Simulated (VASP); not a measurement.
A run of VASP 6.6.1 is set up as follows.

INCAR

```
  PREC = Accurate
  ENCUT = 520
  EDIFF = 1E-6
  ISMEAR = 0
  SIGMA = 0.05
  LREAL = F
  LASPH = T
  NELM = 100
  ALGO = Fast
  ISIF = 2
  LWAVE = F
  LCHARG = F
  GGA = PS
  NBANDS = 21
  ISYM = 0
```

The input KPOINTS:

```
regular mesh
0
Gamma
  9 9 4
```

Contents of POSCAR:

```
BAs
1.0
    2.3838925736     -2.3838925736      0.0000000000
    2.3838925736      0.0000000000     -2.3838925736
    7.5489931497      3.9731542893      2.7812080025
B As
3 3
Direct
    0.7361000000     -0.6597500000      0.7917000000
    0.1805444444     -0.0486388889      0.4583666667
    0.6249888889      0.5624722222      0.1250333333
    0.3749888889     -0.0625277778      0.8750333333
    0.8194333333     -0.4514166667      0.5417000000
    0.2638777778      0.1596944444      0.2083666667
```

Potentials or basis: VASP PAW PBE potentials, release 64 (B, As).

Command:

```console
$ cat potpaw_PBE.64/B/POTCAR potpaw_PBE.64/As/POTCAR > POTCAR
$ mpirun -np 1 vasp_std > vasp.out
```

**Question.** Predict the largest force.

**Answer.** 1.704 eV/Å.

**Question.** Estimate the pressure.

**Answer.** 0.1 GPa.

**Question.** Estimate the band gap on the k mesh.

**Answer.** None (metal or under the smearing width).

Stress tensor (GPa, compression positive):
```
-2.72  3.41 -4.49
 3.41  5.81  3.46
-4.49  3.46 -2.72
```

Caveat: the PAW data sets were made with another functional, which shifts forces and pressure a little.

Run time: the PBEsol single point behind this (6 atoms in its input) needed 2.4 min on one MPI rank of Intel Xeon 6975P-C (Granite Rapids). The host was shared with other jobs, which can slow a run.
